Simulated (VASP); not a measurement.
Set up this calculation in VASP 6.6.1, as the native input.

- Task: single point
- Functional: PBE
- Dispersion: D3(BJ)
- Potentials or basis: VASP PAW PBE potentials, release 64 (Tl_d, F)
- Cutoff: 520 eV
- k mesh: 8 × 8 × 8
- Occupations: gaussian, width 0.05 eV
- Spin: no spin polarisation
- Dipole correction: no
- Further INCAR settings: ALGO = Normal; EDIFF = 1e-07; NBANDS = 17

The structure of TlF lies in POSCAR:

```
TlF
1.0
   -2.2010500000      2.2010500000      2.8596500000
    2.2010500000     -2.2010500000      2.8596500000
    2.2010500000      2.2010500000     -2.8596500000
Tl F
1 1
Direct
    0.0000000000      0.0000000000      0.0000000000
    0.5000000000      0.5000000000      0.0000000000
```

These files were run (other wordings do the same):

INCAR

```
SYSTEM = TlF
PREC = Accurate
ENCUT = 520
EDIFF = 1E-7
ISMEAR = 0
SIGMA = 0.05
LREAL = .FALSE.
LASPH = .TRUE.
NELM = 100
ALGO = Normal
ISIF = 2
LWAVE = .FALSE.
LCHARG = .FALSE.
GGA = PE
IVDW = 12
NBANDS = 17
```

KPOINTS

```
Automatic mesh
0
G
  8 8 8
  0 0 0
```

Potentials or basis: VASP PAW PBE potentials, release 64 (Tl_d, F).

Command:

```bash
$ cat potpaw_PBE.64/Tl_d/POTCAR potpaw_PBE.64/F/POTCAR > POTCAR
$ mpirun -np 1 vasp_std > vasp.out
```

It gave:

```
Pressure                   : -2.3 GPa
Band gap on the k mesh     : 2.67 eV, direct
Dispersion energy per atom : -0.227 eV
```

Caveat: spin-orbit coupling is left out, which as a rule narrows the gap of such compounds by several tenths of an eV.

Wall time 32 s on 1 thread of Intel(R) Xeon(R) Platinum 8259CL CPU @ 2.50GHz (Skylake/Cascade Lake), with other jobs on the host, peak memory 0.21 GiB.
